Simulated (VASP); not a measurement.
LaTe, 2 atoms in the cell. Symmetry: Fm-3m, No. 225, cubic system. The conventional cell has a = 6.436 Å, b = 6.436 Å, c = 6.436 Å, α = 90.00°, β = 90.00°, γ = 90.00°. La (site symmetry m-3m) has 6 Te at 3.22 Å as nearest neighbours. Te (site symmetry m-3m) is surrounded by 6 La at 3.22 Å. 

| Property | Result |
| --- | --- |
| Program | VASP 6.6.1 |
| Task | single point |
| Functional | PBE |
| Potentials or basis | VASP PAW PBE potentials, release 64 (La, Te) |
| Cutoff | 520 eV |
| k mesh | 7 × 7 × 7 |
| Occupations | gaussian, width 0.021 eV |
| Spin | no spin polarisation |
| Further INCAR settings | ALGO = Fast; EDIFF = 1e-06; NBANDS = 16 |

Potentials or basis: VASP PAW PBE potentials, release 64 (La, Te).

Launch:

```sh
$ cat potpaw_PBE.64/La/POTCAR potpaw_PBE.64/Te/POTCAR > POTCAR
$ mpirun -np 1 vasp_std > vasp.out
```

Hardware: 1 thread of Intel(R) Xeon(R) 6975P-C (Granite Rapids) (shared host).

**Question.** Estimate the wall time of this run.

**Answer.** Wall time 39 s on 1 thread of Intel(R) Xeon(R) 6975P-C (Granite Rapids), with other jobs on the host, peak memory 0.22 GiB. Counts: scf iterations 25, k points 20.
